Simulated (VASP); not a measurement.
# KLuS2 (R-3m) in VASP: further runs

One crystal, KLuS2, is run at these levels: LDA; tasks: single point.

Program: VASP 6.6.1. These are calculated values, not measurements. Logs are shortened: lines on timing, memory, paths and dates and some standing lists are left out, and cuts for length are marked.

**1. The crystal as given**

The structure is trigonal, space group R-3m (No. 166). Conventional cell: a = 3.841 Å, b = 3.841 Å, c = 21.271 Å, α = 90.00°, β = 90.00°, γ = 120.00°. K (site symmetry -3m) has 6 S at 3.07 Å as nearest neighbours. Lu (site symmetry -3m) has 6 S at 2.64 Å as nearest neighbours. S (site symmetry 3m) has 3 Lu at 2.64 Å as nearest neighbours.

**2. Single point, LDA**

The input, INCAR:

```
PREC = Accurate
ENCUT = 520
EDIFF = 1E-6
ISMEAR = -1
SIGMA = 0.05
LREAL = F
LASPH = T
NELM = 60
ALGO = Normal
ISIF = 2
LWAVE = F
LCHARG = T
GGA = CA
LELF = T
LVHAR = T
NBANDS = 31
```

The input, KPOINTS:

```
Automatic mesh
0
Gamma
  6 6 6
```

The input, POSCAR:

```
KLuS2
1.0
    1.9203766374      1.1087299719      7.0904967362
   -1.9203766374      1.1087299719      7.0904967362
    0.0000000000     -2.2174599341      7.0904967362
K Lu S
1 1 2
Direct
    0.0000000000      0.0000000000      0.0000000000
    0.5000000000      0.5000000000      0.5000000000
    0.2336900000      0.2336900000      0.2336900000
    0.7663100000      0.7663100000      0.7663100000
```

Potentials or basis: VASP PAW PBE potentials, release 64 (K_sv, Lu, S).

Launch:

```bash
> cat potpaw_PBE.64/K_sv/POTCAR potpaw_PBE.64/Lu/POTCAR potpaw_PBE.64/S/POTCAR > POTCAR
> mpirun -np 1 vasp_std > vasp.out
```

OUTCAR:

```text
PREC = Accurate
   ENCUT = 520
   EDIFF = 1E-6
   ISMEAR = -1
   LREAL = F
   LASPH = T
   NELM = 60
   ISIF = 2
   GGA = CA

 ion  position               nearest neighbor table
   1  0.000  0.000  0.000-   4 3.07   3 3.07   4 3.07   4 3.07   3 3.07   3 3.07
   2  0.500  0.500  0.500-   3 2.64   4 2.64   3 2.64   3 2.64   4 2.64   4 2.64
   3  0.234  0.234  0.234-   2 2.64   2 2.64   2 2.64   1 3.07   1 3.07   1 3.07
   4  0.766  0.766  0.766-   2 2.64   2 2.64   2 2.64   1 3.07   1 3.07   1 3.07

  LATTYP: Found a trigonal (rhomboedric) cell.
 ALAT       =     7.4291501900
 COS(alpha) =     0.8663636679

  Lattice vectors:

 A1 = (   1.9203766374,   1.1087299719,   7.0904967362)
 A2 = (  -1.9203766374,   1.1087299719,   7.0904967362)
 A3 = (   0.0000000000,  -2.2174599341,   7.0904967362)

Analysis of symmetry for initial positions (statically):
=====================================================================
 Subroutine PRICEL returns:
 Original cell was already a primitive cell.

 Routine SETGRP: Setting up the symmetry group for a
 trigonal (rhombohedral) supercell.

 Subroutine GETGRP returns: Found 12 space group operations
 (whereof 12 operations were pure point group operations)
 out of a pool of 12 trial point group operations.

The static configuration has the point symmetry D_3d.

Analysis of symmetry for dynamics (positions and initial velocities):
=====================================================================
 Subroutine PRICEL returns:
 Original cell was already a primitive cell.

 Routine SETGRP: Setting up the symmetry group for a
 trigonal (rhombohedral) supercell.

 Subroutine GETGRP returns: Found 12 space group operations
 (whereof 12 operations were pure point group operations)
 out of a pool of 12 trial point group operations.

The dynamic configuration has the point symmetry D_3d.

 Subroutine INISYM returns: Found 12 space group operations
 (whereof 12 operations are pure point group operations),
 and found     1 'primitive' translations

----------------------------------------------------------------------------------------

                                     Primitive cell

  volume of cell :      90.5816

  direct lattice vectors                    reciprocal lattice vectors
     1.920376637  1.108729972  7.090496736     0.260365592  0.150322145  0.047011281
    -1.920376637  1.108729972  7.090496736    -0.260365592  0.150322145  0.047011281
     0.000000000 -2.217459934  7.090496736     0.000000000 -0.300644289  0.047011281

  length of vectors
     7.429150190  7.429150190  7.429150189     0.304297633  0.304297633  0.304297633

  position of ions in fractional coordinates (direct lattice)
     0.000000000  0.000000000  0.000000000
     0.500000000  0.500000000  0.500000000
     0.233690000  0.233690000  0.233690000
     0.766310000  0.766310000  0.766310000

  ion indices of the primitive-cell ions
   primitive index   ion index
                 1           1
                 2           2
                 3           3
                 4           4

----------------------------------------------------------------------------------------

 KPOINTS: Automatic mesh

Automatic generation of k-mesh.
 Grid dimensions read from file:
 generate k-points for:    6    6    6

 Generating k-lattice:

  Cartesian coordinates                     Fractional coordinates (reciprocal lattice)
     0.043394265  0.025053691  0.007835213     0.166666667  0.000000000 -0.000000000
    -0.043394265  0.025053691  0.007835213     0.000000000  0.166666667 -0.000000000
     0.000000000 -0.050107382  0.007835213    -0.000000000 -0.000000000  0.166666667

  Length of vectors
     0.050716272  0.050716272  0.050716272

  Shift w.r.t. Gamma in fractional coordinates (k-lattice)
     0.000000000  0.000000000  0.000000000

 Subroutine IBZKPT returns following result:
 ===========================================

 Found     32 irreducible k-points:

 Following reciprocal coordinates:
            Coordinates               Weight
  0.000000  0.000000  0.000000      1.000000
  0.166667  0.000000  0.000000      6.000000
  0.333333  0.000000  0.000000      6.000000
  0.500000  0.000000  0.000000      3.000000
  0.166667  0.166667  0.000000      6.000000
  0.333333  0.166667 -0.000000     12.000000
[... 16 lines left out ...]
  0.500000  0.500000  0.166667      6.000000
 -0.333333  0.500000  0.166667     12.000000
 [... further k-points ...]
   k-points           NKPTS =     32   k-points in BZ     NKDIM =     32   number of bands    NBANDS=     31
   number of dos      NEDOS =    301   number of ions     NIONS =      4
   total plane-waves  NPLWV = 175616
   dimension x,y,z NGX =    56 NGY =   56 NGZ =   56
   dimension x,y,z NGXF=   112 NGYF=  112 NGZF=  112
   ions per type =               1   1   2
   NGX,Y,Z   is equivalent  to a cutoff of  12.53, 12.53, 12.53 a.u.
   NGXF,Y,Z  is equivalent  to a cutoff of  25.06, 25.06, 25.06 a.u.
 SYSTEM =  unknown system
   PREC   = accura    normal or accurate (medium, high low for compatibility)
   ISTART =      0    job   : 0-new  1-cont  2-samecut
   ICHARG =      2    charge: 1-file 2-atom 10-const
   ISPIN  =      1    spin polarized calculation?
   LNONCOLLINEAR =      F non collinear calculations
   LSORBIT =      F    spin-orbit coupling
   LASPH  =      T    aspherical Exc in radial PAW
   ENCUT  =  520.0 eV  38.22 Ry    6.18 a.u.  13.81 13.81 13.81*2*pi/ulx,y,z
   NELM   =     60;   NELMIN=  2; NELMDL= -5     # of ELM steps
   EDIFF  = 0.1E-05   stopping-criterion for ELM
   LREAL  =      F    real-space projection
   EDIFFG = 0.1E-04   stopping-criterion for IOM
   NSW    =      0    number of steps for IOM
   IBRION =     -1    ionic relax: 0-MD 1-quasi-New 2-CG
   NFREE  =      0    steps in history (QN), initial steepest desc. (CG)
   ISIF   =      2    stress and relaxation
   ISYM   =      2    0-nonsym 1-usesym 2-fastsym
   POTIM  = 0.5000    time-step for ionic-motion
   TEBEG  =    0.0;   TEEND  =   0.0 temperature during run
   PSTRESS=    0.0 pullay stress
   NELECT =      46.0000    total number of electrons
   NUPDOWN=      -1.0000    fix difference up-down
   EMIN   =  10.00;   EMAX   =-10.00  energy-range for DOS
   EFERMI =   0.00;   METHOD = LEGACY
   ISMEAR =    -1;   SIGMA  =   0.05  broadening in eV -4-tet -1-fermi 0-gaus
   EFERMI_NEDOS =   21; number of points for ismear=-14 and -15
   IALGO  =     38    algorithm
   IMIX   =      4    mixing-type and parameters
     AMIX     =   0.40;   BMIX     =  1.00
     AMIX_MAG =   1.60;   BMIX_MAG =  1.00
  volume/ion in A,a.u.               =      22.65       152.82
  Fermi-wavevector in a.u.,A,eV,Ry     =   1.306113  2.468196 23.210601  1.705931
  Thomas-Fermi vector in A             =   2.436937
   LORBIT       =      0    0 simple, 1 ext, 2 COOP (PROOUT), +10 PAW based schemes
   GGA     = CA    functional components
   LHFCALC =     F    Hartree Fock is set to
   AEXX    =    0.0000 exact exchange contribution
   IVDW    =     0    specifies the selected vdW correction
   LEPSILON=     F    determine dielectric tensor
   LRPA    =     F    only Hartree local field effects (RPA)
 non-spin polarized calculation
  energy-cutoff  :      520.00
  volume of cell :       90.58
 maximum number of plane-waves:      2460
   NGX = 27   NGY = 27   NGZ = 27

 number of electron      46.0000006 magnetization

 Free energy of the ion-electron system (eV)
  ---------------------------------------------------
  ext. energy  EPLUGINS =         0.00000000
  ---------------------------------------------------
  free energy    TOTEN  =       -23.48382989 eV

  energy without entropy =      -23.48382989  energy(sigma->0) =      -23.48382989

 E-fermi :   3.0557     XC(G=0): -10.1326

 val. band max:        2.1259780911   @ k =   0.0000   0.0000   0.0000
 cond. band min:       3.9725015415   @ k =   0.5000   0.5000   0.0000
 fundamental gap:      1.8465234504
 Fermi energy:         3.0556633789

 k-point     1 :       0.0000    0.0000    0.0000
  band No.  band energies     occupation
      1     -52.4377      2.00000
      2     -26.5692      2.00000
      3     -23.4185      2.00000
      4     -23.2874      2.00000
      5     -23.2874      2.00000
      6     -10.7019      2.00000
[... 23 lines left out ...]
     30       7.7648      0.00000
     31       8.9792      0.00000

 k-point     2 :       0.1667    0.0000    0.0000
  band No.  band energies     occupation
      1     -52.4364      2.00000
      2     -26.5583      2.00000
      3     -23.4079      2.00000
      4     -23.3370      2.00000
      5     -23.2980      2.00000
      6     -10.6323      2.00000
[... 23 lines left out ...]
     30       8.4158      0.00000
     31       9.6248      0.00000

 k-point     3 :       0.3333    0.0000    0.0000
  band No.  band energies     occupation
      1     -52.4338      2.00000
      2     -26.5364      2.00000
      3     -23.4349      2.00000
      4     -23.3855      2.00000
      5     -23.3190      2.00000
      6     -10.6772      2.00000
[... 23 lines left out ...]
     30       8.7352      0.00000
     31       9.4361      0.00000

 k-point     4 :       0.5000    0.0000    0.0000
  band No.  band energies     occupation
      1     -52.4325      2.00000
      2     -26.5254      2.00000
      3     -23.4822      2.00000
      4     -23.3749      2.00000
      5     -23.3295      2.00000
      6     -10.7941      2.00000
[... 23 lines left out ...]
     30       9.3024      0.00000
     31       9.6428      0.00000

 k-point     5 :       0.1667    0.1667    0.0000
  band No.  band energies     occupation
      1     -52.4364      2.00000
      2     -26.5583      2.00000
      3     -23.4078      2.00000
      4     -23.3370      2.00000
      5     -23.2980      2.00000
      6     -10.6602      2.00000
[... 23 lines left out ...]
     30       8.2812      0.00000
     31       9.5807      0.00000
[... 542 lines left out ...]
     30       9.4773      0.00000
     31       9.7315      0.00000

 k-point    22 :      -0.1667    0.3333    0.1667
  band No.  band energies     occupation
      1     -52.4325      2.00000
      2     -26.5254      2.00000
      3     -23.4565      2.00000
      4     -23.3757      2.00000
      5     -23.3552      2.00000
      6     -10.7035      2.00000
[... 23 lines left out ...]
     30       9.4019      0.00000
     31       9.4878      0.00000

 k-point    23 :       0.5000    0.5000    0.1667
  band No.  band energies     occupation
      1     -52.4338      2.00000
      2     -26.5364      2.00000
      3     -23.4350      2.00000
      4     -23.3854      2.00000
      5     -23.3190      2.00000
      6     -10.6602      2.00000
[... 23 lines left out ...]
     30       9.0378      0.00000
     31       9.0478      0.00000

 k-point    24 :      -0.3333    0.5000    0.1667
  band No.  band energies     occupation
      1     -52.4325      2.00000
      2     -26.5254      2.00000
      3     -23.4566      2.00000
      4     -23.3757      2.00000
      5     -23.3552      2.00000
      6     -10.6961      2.00000
[... 23 lines left out ...]
     30       9.2988      0.00000
     31       9.6044      0.00000

 [... further k-points ...]
[... 5 lines left out ...]
  --------------------------------------------------------------------------------------
  -------------------------------------------------------------------------------------
  Total        0.9326840      0.9326840      0.8562569      0.0000000      0.0000000      0.0000000
  in kB       16.4970006     16.4970006     15.1451832      0.0000000      0.0000000      0.0000000
  external PRESSURE =      16.0463948 kB  Pullay stress =       0.0000000 kB

 VOLUME and BASIS-vectors are now :
 -----------------------------------------------------------------------------
  energy-cutoff  :      520.00
  volume of cell :       90.58
      direct lattice vectors                 reciprocal lattice vectors
     1.920376637  1.108729972  7.090496736     0.260365592  0.150322145  0.047011281
    -1.920376637  1.108729972  7.090496736    -0.260365592  0.150322145  0.047011281
     0.000000000 -2.217459934  7.090496736     0.000000000 -0.300644289  0.047011281

 POSITION                                       TOTAL-FORCE (eV/Angst)
 -----------------------------------------------------------------------------------
      0.00000      0.00000      0.00000        -0.000000      0.000000      0.000000
      0.00000      0.00000     10.63575         0.000000     -0.000000     -0.000000
      0.00000      0.00000      4.97093         0.000000      0.000000      0.219567
      0.00000      0.00000     16.30056         0.000000     -0.000000     -0.219567
 -----------------------------------------------------------------------------------
    total drift:                               -0.000000     -0.000000      0.000000

  FREE ENERGIE OF THE ION-ELECTRON SYSTEM (eV)
  ---------------------------------------------------
  free  energy   TOTEN  =       -23.4838298892 eV

  energy  without entropy=      -23.4838298885  energy(sigma->0) =      -23.48382989
```

Wall time 2.8 min (1 thread of Intel Xeon Platinum 8559C (Emerald Rapids), shared host); peak memory 0.37 GiB.

What came out:

```yaml
Free_energy: -23.4838 eV
Pressure: 1.6 GPa
Largest_force: 0.220 eV/Å
Band_gap_on_the_k_mesh: 1.85 eV, indirect (least direct gap 2.74 eV)
```

Forces in eV/Å, atoms in the order of the input:
```
K    0.000  0.000  0.000
Lu   0.000  0.000  0.000
S    0.000  0.000  0.220
S    0.000  0.000 -0.220
```

Stress tensor (GPa, compression positive):
```
1.65 0.00 0.00
0.00 1.65 0.00
0.00 0.00 1.51
```

Levels at points of the mesh, in eV from the valence-band top:
```tsv
k point	band 19	band 20	band 21	band 22	band 23	band 24	band 25	band 26	band 27	band 28
(0.00, 0.00, 0.00)	-2.02	-2.02	-0.37	0.00	0.00	3.33	3.45	3.45	3.82	5.54
(0.50, 0.00, 0.00)	-2.72	-1.82	-1.76	-1.45	-1.02	2.42	4.44	5.30	5.74	6.69
(0.50, 0.50, 0.00)	-2.51	-1.98	-1.86	-0.99	-0.90	1.85	4.88	5.34	5.65	6.11
(0.50, 0.50, 0.50)	-1.96	-1.96	-1.37	-0.15	-0.15	3.54	3.54	3.67	4.45	5.66
```

Caveat: the PAW data sets were made with another functional, which shifts forces and pressure a little; spin-orbit coupling is left out, which moves the levels of the heavy elements.

**3. Single point, LDA**

This run uses another cell than the first one, of 23.30 Å³/atom, 1.029 times its volume.

Changes to INCAR since step 2:

```diff
@@ -11,6 +11,4 @@
 LWAVE = F
-LCHARG = T
+LCHARG = F
 GGA = CA
-LELF = T
-LVHAR = T
 NBANDS = 31
```

KPOINTS is that of step 2.

The input, POSCAR:

```
KLuS2
1.0
    1.9387545640      1.1193404728      7.1583525026
   -1.9387545640      1.1193404728      7.1583525026
    0.0000000000     -2.2386809358      7.1583525026
K Lu S
1 1 2
Direct
    0.0000000000      0.0000000000      0.0000000000
    0.5000000000      0.5000000000      0.5000000000
    0.2336900000      0.2336900000      0.2336900000
    0.7663100000      0.7663100000      0.7663100000
```

Potentials or basis: VASP PAW PBE potentials, release 64 (K_sv, Lu, S).

Launch:

```bash
> cat potpaw_PBE.64/K_sv/POTCAR potpaw_PBE.64/Lu/POTCAR potpaw_PBE.64/S/POTCAR > POTCAR
> mpirun -np 1 vasp_std > vasp.out
```

Wall time 3.2 min (1 thread of Intel Xeon Platinum 8559C (Emerald Rapids), shared host); peak memory 0.38 GiB.

It converged, with:

```yaml
Free_energy: -23.4944 eV
Pressure: -0.4 GPa
Largest_force: 0.047 eV/Å
Band_gap_on_the_k_mesh: 1.92 eV, indirect (least direct gap 2.80 eV)
```

Forces on the atoms (eV/Å):
```
K    0.000  0.000  0.000
Lu   0.000  0.000  0.000
S    0.000  0.000  0.047
S    0.000  0.000 -0.047
```

Stress tensor (GPa, compression positive):
```
-0.34  0.00  0.00
 0.00 -0.34  0.00
 0.00  0.00 -0.44
```

Levels at points of the mesh, in eV from the valence-band top:
| k point | band 20 | band 21 | band 22 | band 23 | band 24 | band 25 | band 26 | band 27 |
| --- | --- | --- | --- | --- | --- | --- | --- | --- |
| (0.00, 0.00, 0.00) | -1.92 | -0.36 | 0.00 | 0.00 | 3.34 | 3.48 | 3.48 | 3.70 |
| (0.50, 0.00, 0.00) | -1.74 | -1.68 | -1.40 | -0.99 | 2.46 | 4.49 | 5.23 | 5.67 |
| (0.50, 0.50, 0.00) | -1.88 | -1.77 | -0.97 | -0.88 | 1.92 | 4.81 | 5.30 | 5.59 |
| (0.50, 0.50, 0.50) | -1.87 | -1.34 | -0.14 | -0.14 | 3.56 | 3.56 | 3.62 | 4.49 |

Caveat: the PAW data sets were made with another functional, which shifts forces and pressure a little; spin-orbit coupling is left out, which moves the levels of the heavy elements. LDA gaps usually lie below the measured ones, often by a third to a half.

(Part 1 of 3 ends here.)
